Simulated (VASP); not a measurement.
# SrIr2 (Fd-3m) in VASP: further runs

Runs on SrIr2. Level: PBEsol. Tasks: single point.

Program: VASP 6.6.1. These are calculated values, not measurements. Logs are shortened: lines on timing, memory, paths and dates and some standing lists are left out, and cuts for length are marked.

**1. The cell of the first run**

It takes space group Fd-3m (No. 227, cubic). Conventional cell: a = 7.826 Å, b = 7.826 Å, c = 7.826 Å, α = 90.00°, β = 90.00°, γ = 90.00°. Within 4.3 Å of Sr (site symmetry -43m) lie 12 Ir at 3.24 Å and 4 Sr at 3.39 Å. Ir (site symmetry -3m) has 6 Ir at 2.77 Å and 6 Sr at 3.24 Å within 3.6 Å.

**2. Single point, PBEsol**

Input file INCAR:

```
SYSTEM = SrIr2
PREC     = Accurate       ! precision mode
ENCUT    = 520            ! plane-wave cutoff, eV
EDIFF    = 1E-7           ! SCF threshold, eV
ISMEAR   = 1              ! smearing method
SIGMA    = 0.15           ! smearing width, eV
LREAL    = .False.        ! projectors in reciprocal space
LASPH    = .True.         ! aspherical terms in the spheres
NELM     = 100            ! most SCF steps
ALGO     = Normal         ! electronic algorithm
ISIF     = 2              ! what is computed and relaxed
LWAVE    = .False.        ! write WAVECAR
LCHARG   = .False.        ! write CHGCAR
GGA      = PS             ! functional
NBANDS   = 37             ! bands
```

Input file KPOINTS:

```
regular mesh
0
Gamma
  6 6 6
  0 0 0
```

Input file POSCAR:

```
SrIr2
1.0
    0.0000000000      3.9131259737      3.9131259737
    3.9131259737      0.0000000000      3.9131259737
    3.9131259737      3.9131259737      0.0000000000
Sr Ir
2 4
Direct
    0.0000000000      0.0000000000      0.0000000000
    0.2500000000      0.2500000000      0.2500000000
    0.6250000000      0.6250000000      0.6250000000
    0.1250000000      0.6250000000      0.6250000000
    0.6250000000      0.6250000000      0.1250000000
    0.6250000000      0.1250000000      0.6250000000
```

Potentials or basis: VASP PAW PBE potentials, release 64 (Sr_sv, Ir).

Run with:

```console
> cat potpaw_PBE.64/Sr_sv/POTCAR potpaw_PBE.64/Ir/POTCAR > POTCAR
> mpirun -np 1 vasp_std > vasp.out
```

OUTCAR:

```text
SYSTEM = SrIr2
   PREC = Accurate
   ENCUT = 520
   EDIFF = 1E-7
   ISMEAR = 1
   LREAL = .False.
   LASPH = .True.
   NELM = 100
   ISIF = 2
   GGA = PS

 ion  position               nearest neighbor table
   1  0.000  0.000  0.000-   3 3.24   5 3.24   6 3.24   3 3.24   4 3.24   5 3.24   3 3.24   4 3.24
                             6 3.24   4 3.24   5 3.24   6 3.24   2 3.39   2 3.39   2 3.39   2 3.39
   2  0.250  0.250  0.250-   4 3.24   5 3.24   6 3.24   3 3.24   4 3.24   6 3.24   3 3.24   4 3.24
                             5 3.24   3 3.24   5 3.24   6 3.24   1 3.39   1 3.39   1 3.39   1 3.39
   3  0.625  0.625  0.625-   4 2.77   5 2.77   6 2.77   5 2.77   6 2.77   4 2.77   1 3.24   2 3.24
                             1 3.24   2 3.24   1 3.24   2 3.24
   4  0.125  0.625  0.625-   3 2.77   5 2.77   6 2.77   3 2.77   5 2.77   6 2.77   2 3.24   1 3.24
                             1 3.24   2 3.24   2 3.24   1 3.24
   5  0.625  0.625  0.125-   3 2.77   3 2.77   4 2.77   6 2.77   6 2.77   4 2.77   1 3.24   2 3.24
                             1 3.24   2 3.24   1 3.24   2 3.24
   6  0.625  0.125  0.625-   3 2.77   5 2.77   3 2.77   4 2.77   5 2.77   4 2.77   2 3.24   1 3.24
                             2 3.24   2 3.24   1 3.24   1 3.24

  LATTYP: Found a face centered cubic cell.
 ALAT       =     7.8262519474

  Lattice vectors:

 A1 = (   0.0000000000,   3.9131259737,   3.9131259737)
 A2 = (   3.9131259737,   0.0000000000,   3.9131259737)
 A3 = (   3.9131259737,   3.9131259737,   0.0000000000)

Analysis of symmetry for initial positions (statically):
=====================================================================
 Subroutine PRICEL returns:
 Original cell was already a primitive cell.

 Routine SETGRP: Setting up the symmetry group for a
 face centered cubic supercell.

 Subroutine GETGRP returns: Found 48 space group operations
 (whereof 24 operations were pure point group operations)
 out of a pool of 48 trial point group operations.

The static configuration has the point symmetry T_d .
 The point group associated with its full space group is O_h .

Analysis of symmetry for dynamics (positions and initial velocities):
=====================================================================
 Subroutine PRICEL returns:
 Original cell was already a primitive cell.

 Routine SETGRP: Setting up the symmetry group for a
 face centered cubic supercell.

 Subroutine GETGRP returns: Found 48 space group operations
 (whereof 24 operations were pure point group operations)
 out of a pool of 48 trial point group operations.

The dynamic configuration has the point symmetry T_d .
 The point group associated with its full space group is O_h .

 Subroutine INISYM returns: Found 48 space group operations
 (whereof 24 operations are pure point group operations),
 and found     1 'primitive' translations

----------------------------------------------------------------------------------------

                                     Primitive cell

  volume of cell :     119.8399

  direct lattice vectors                    reciprocal lattice vectors
     0.000000000  3.913125974  3.913125974    -0.127775084  0.127775084  0.127775084
     3.913125974  0.000000000  3.913125974     0.127775084 -0.127775084  0.127775084
     3.913125974  3.913125974  0.000000000     0.127775084  0.127775084 -0.127775084

  length of vectors
     5.533995823  5.533995823  5.533995823     0.221312937  0.221312937  0.221312937

  position of ions in fractional coordinates (direct lattice)
     0.000000000  0.000000000  0.000000000
     0.250000000  0.250000000  0.250000000
     0.625000000  0.625000000  0.625000000
     0.125000000  0.625000000  0.625000000
     0.625000000  0.625000000  0.125000000
     0.625000000  0.125000000  0.625000000

  ion indices of the primitive-cell ions
   primitive index   ion index
                 1           1
                 2           2
                 3           3
                 4           4
                 5           5
                 6           6

----------------------------------------------------------------------------------------

 KPOINTS: regular mesh

Automatic generation of k-mesh.
 Grid dimensions read from file:
 generate k-points for:    6    6    6

 Generating k-lattice:

  Cartesian coordinates                     Fractional coordinates (reciprocal lattice)
    -0.021295847  0.021295847  0.021295847     0.166666667  0.000000000  0.000000000
     0.021295847 -0.021295847  0.021295847     0.000000000  0.166666667  0.000000000
     0.021295847  0.021295847 -0.021295847     0.000000000  0.000000000  0.166666667

  Length of vectors
     0.036885490  0.036885490  0.036885490

  Shift w.r.t. Gamma in fractional coordinates (k-lattice)
     0.000000000  0.000000000  0.000000000

 Subroutine IBZKPT returns following result:
 ===========================================

 Found     16 irreducible k-points:

 Following reciprocal coordinates:
            Coordinates               Weight
  0.000000  0.000000  0.000000      1.000000
  0.166667  0.000000  0.000000      8.000000
  0.333333  0.000000  0.000000      8.000000
  0.500000  0.000000  0.000000      4.000000
  0.166667  0.166667  0.000000      6.000000
  0.333333  0.166667  0.000000     24.000000
[... 8 lines left out ...]
 -0.333333  0.333333  0.166667     24.000000
 -0.333333  0.500000  0.166667     12.000000
   k-points           NKPTS =     16   k-points in BZ     NKDIM =     16   number of bands    NBANDS=     37
   number of dos      NEDOS =    301   number of ions     NIONS =      6
   total plane-waves  NPLWV =  74088
   dimension x,y,z NGX =    42 NGY =   42 NGZ =   42
   dimension x,y,z NGXF=    84 NGYF=   84 NGZF=   84
   ions per type =               2   4
   NGX,Y,Z   is equivalent  to a cutoff of  12.62, 12.62, 12.62 a.u.
   NGXF,Y,Z  is equivalent  to a cutoff of  25.23, 25.23, 25.23 a.u.
 SYSTEM =  SrIr2
   PREC   = accura    normal or accurate (medium, high low for compatibility)
   ISTART =      0    job   : 0-new  1-cont  2-samecut
   ICHARG =      2    charge: 1-file 2-atom 10-const
   ISPIN  =      1    spin polarized calculation?
   LNONCOLLINEAR =      F non collinear calculations
   LSORBIT =      F    spin-orbit coupling
   LASPH  =      T    aspherical Exc in radial PAW
   ENCUT  =  520.0 eV  38.22 Ry    6.18 a.u.  10.29 10.29 10.29*2*pi/ulx,y,z
   NELM   =    100;   NELMIN=  2; NELMDL= -5     # of ELM steps
   EDIFF  = 0.1E-06   stopping-criterion for ELM
   LREAL  =      F    real-space projection
   EDIFFG = 0.1E-05   stopping-criterion for IOM
   NSW    =      0    number of steps for IOM
   IBRION =     -1    ionic relax: 0-MD 1-quasi-New 2-CG
   NFREE  =      0    steps in history (QN), initial steepest desc. (CG)
   ISIF   =      2    stress and relaxation
   ISYM   =      2    0-nonsym 1-usesym 2-fastsym
   POTIM  = 0.5000    time-step for ionic-motion
   TEBEG  =    0.0;   TEEND  =   0.0 temperature during run
   PSTRESS=    0.0 pullay stress
   NELECT =      56.0000    total number of electrons
   NUPDOWN=      -1.0000    fix difference up-down
   EMIN   =  10.00;   EMAX   =-10.00  energy-range for DOS
   EFERMI =   0.00;   METHOD = LEGACY
   ISMEAR =     1;   SIGMA  =   0.15  broadening in eV -4-tet -1-fermi 0-gaus
   EFERMI_NEDOS =   21; number of points for ismear=-14 and -15
   IALGO  =     38    algorithm
   IMIX   =      4    mixing-type and parameters
     AMIX     =   0.40;   BMIX     =  1.00
     AMIX_MAG =   1.60;   BMIX_MAG =  1.00
  volume/ion in A,a.u.               =      19.97       134.79
  Fermi-wavevector in a.u.,A,eV,Ry     =   1.270390  2.400689 21.958311  1.613890
  Thomas-Fermi vector in A             =   2.403380
   LORBIT       =      0    0 simple, 1 ext, 2 COOP (PROOUT), +10 PAW based schemes
   GGA     = PS    functional components
   LHFCALC =     F    Hartree Fock is set to
   AEXX    =    0.0000 exact exchange contribution
   IVDW    =     0    specifies the selected vdW correction
   LEPSILON=     F    determine dielectric tensor
   LRPA    =     F    only Hartree local field effects (RPA)
 non-spin polarized calculation
 Methfessel and Paxton  Order N= 1 SIGMA  =   0.15
  energy-cutoff  :      520.00
  volume of cell :      119.84
 maximum number of plane-waves:      3250
 NGX is ok and might be reduce to    42
   NGX = 21   NGY = 21   NGZ = 21

 number of electron      56.0000005 magnetization

 Free energy of the ion-electron system (eV)
  ---------------------------------------------------
  ext. energy  EPLUGINS =         0.00000000
  ---------------------------------------------------
  free energy    TOTEN  =       -44.08163219 eV

  energy without entropy =      -44.07858011  energy(sigma->0) =      -44.08061483

 E-fermi :   5.3663     XC(G=0): -11.7487

 val. band max:        5.3601624589   @ k =   0.3333   0.1667   0.0000
 cond. band min:       5.3887861218   @ k =   0.5000   0.0000   0.0000
 fundamental gap:      0.0286236629
 Fermi energy:         5.3662583734

 k-point     1 :       0.0000    0.0000    0.0000
  band No.  band energies     occupation
      1     -28.6256      2.00000
      2     -28.4477      2.00000
      3     -10.9903      2.00000
      4     -10.9903      2.00000
      5     -10.9903      2.00000
      6     -10.5155      2.00000
[... 29 lines left out ...]
     36       9.8485      0.00000
     37       9.8485      0.00000

 k-point     2 :       0.1667    0.0000    0.0000
  band No.  band energies     occupation
      1     -28.6165      2.00000
      2     -28.4566      2.00000
      3     -11.0008      2.00000
      4     -11.0008      2.00000
      5     -10.9872      2.00000
      6     -10.5331      2.00000
[... 29 lines left out ...]
     36       9.6617      0.00000
     37       9.6617      0.00000
[... 518 lines left out ...]
     36       9.4533      0.00000
     37      10.4529      0.00000

 k-point    16 :      -0.3333    0.5000    0.1667
  band No.  band energies     occupation
      1     -28.5361      2.00000
      2     -28.5361      2.00000
      3     -11.1117      2.00000
      4     -11.1117      2.00000
      5     -10.7612      2.00000
      6     -10.7612      2.00000
[... 29 lines left out ...]
     36       9.6367      0.00000
     37      10.7248      0.00000

------------------------ aborting loop because EDIFF is reached ----------------------------------------

  FORCE on cell =-STRESS in cart. coord.  units (eV):
  Direction    XX          YY          ZZ          XY          YZ          ZX
  --------------------------------------------------------------------------------------
  -------------------------------------------------------------------------------------
  Total       -7.3517986     -7.3517986     -7.3517986      0.0000000      0.0000000      0.0000000
  in kB      -98.2884986    -98.2884986    -98.2884986      0.0000000      0.0000000      0.0000000
  external PRESSURE =     -98.2884986 kB  Pullay stress =       0.0000000 kB

 VOLUME and BASIS-vectors are now :
 -----------------------------------------------------------------------------
  energy-cutoff  :      520.00
  volume of cell :      119.84
      direct lattice vectors                 reciprocal lattice vectors
     0.000000000  3.913125974  3.913125974    -0.127775084  0.127775084  0.127775084
     3.913125974  0.000000000  3.913125974     0.127775084 -0.127775084  0.127775084
     3.913125974  3.913125974  0.000000000     0.127775084  0.127775084 -0.127775084

 POSITION                                       TOTAL-FORCE (eV/Angst)
 -----------------------------------------------------------------------------------
      0.00000      0.00000      0.00000         0.000000      0.000000     -0.000000
      1.95656      1.95656      1.95656        -0.000000     -0.000000      0.000000
      4.89141      4.89141      4.89141         0.000000      0.000000     -0.000000
      4.89141      2.93484      2.93484         0.000000      0.000000     -0.000000
      2.93484      2.93484      4.89141         0.000000      0.000000     -0.000000
      2.93484      4.89141      2.93484         0.000000      0.000000     -0.000000
 -----------------------------------------------------------------------------------
    total drift:                                0.000000      0.000000      0.000000

  FREE ENERGIE OF THE ION-ELECTRON SYSTEM (eV)
  ---------------------------------------------------
  free  energy   TOTEN  =       -44.0816321919 eV

  energy  without entropy=      -44.0785801141  energy(sigma->0) =      -44.08061483
```

Run time: 3.3 min. Hardware: 1 thread of Intel Xeon 8259CL, shared host; peak memory 0.28 GiB.

Results:

- Free energy: -44.0816 eV
- Pressure: -9.8 GPa
- Band gap on the k mesh: zero (bands 28 and 29 overlap by 1.13 eV)

Levels at points of the mesh, in eV from the Fermi level:
```csv
k point,band 24,band 25,band 26,band 27,band 28,band 29,band 30,band 31,band 32,band 33
"(0.00, 0.00, 0.00)",-0.22,-0.15,-0.15,0.98,0.98,1.18,1.36,1.36,1.36,2.07
"(0.50, 0.00, 0.00)",-1.55,-0.36,-0.36,-0.31,0.02,0.02,1.82,2.07,2.57,2.57
"(0.50, 0.50, 0.00)",-1.82,-1.46,-1.46,-0.26,-0.26,-0.15,-0.15,1.82,1.82,3.68
```

Caveat: the cell stands under tension; the PAW data sets were made with another functional, which shifts forces and pressure a little; spin-orbit coupling is left out, which moves the levels of the heavy elements.

**3. Single point, PBEsol**

This run uses another cell than the first one, of 20.45 Å³/atom.

Input file INCAR:

```
ALGO     = Normal         # electronic algorithm
EDIFF    = 1E-6           # SCF threshold, eV
ENCUT    = 520            # plane-wave cutoff, eV
GGA      = PS             # functional
ISIF     = 2              # what is computed and relaxed
ISMEAR   = 1              # smearing method
LASPH    = True           # aspherical terms in the spheres
LCHARG   = False          # write CHGCAR
LREAL    = False          # projectors in reciprocal space
LWAVE    = False          # write WAVECAR
NBANDS   = 37             # bands
NELM     = 100            # most SCF steps
PREC     = Accurate       # precision mode
SIGMA    = 0.15           # smearing width, eV
```

Input file KPOINTS:

```
k-points
0
Gamma
  6 6 6
```

Changes to POSCAR since step 2:

```diff
@@ -2,5 +2,5 @@
 1.0
-    0.0000000000      3.9131259737      3.9131259737
-    3.9131259737      0.0000000000      3.9131259737
-    3.9131259737      3.9131259737      0.0000000000
+    0.0000000000      3.9439392579      3.9439392579
+    3.9439392579      0.0000000000      3.9439392579
+    3.9439392579      3.9439392579      0.0000000000
 Sr Ir
```

Potentials or basis: VASP PAW PBE potentials, release 64 (Sr_sv, Ir).

Run with:

```console
> cat potpaw_PBE.64/Sr_sv/POTCAR potpaw_PBE.64/Ir/POTCAR > POTCAR
> mpirun -np 1 vasp_std > vasp.out
```

Wall time 2.5 min (1 thread of Intel Xeon 8259CL, shared host); peak memory 0.28 GiB.

The run converged. Its results:

* Free energy: -43.8836 eV
* Pressure: -12.4 GPa
* Band gap on the k mesh: zero (bands 28 and 29 overlap by 1.17 eV)

Levels at points of the mesh, in eV from the Fermi level:
```tsv
k point	band 25	band 26	band 27	band 28	band 29	band 30	band 31	band 32
(0.00, 0.00, 0.00)	-0.14	-0.14	1.03	1.03	1.17	1.36	1.36	1.36
(0.50, 0.00, 0.00)	-0.35	-0.35	-0.30	0.02	0.02	1.79	1.99	2.56
(0.50, 0.50, 0.00)	-1.41	-1.41	-0.25	-0.25	-0.14	-0.14	1.79	1.79
```

Caveat: the cell stands under tension; the PAW data sets were made with another functional, which shifts forces and pressure a little; spin-orbit coupling is left out, which moves the levels of the heavy elements.

(Part 1 of 2 ends here.)

The gap in the log of VASP goes by the Fermi energy; the results here count the filled bands.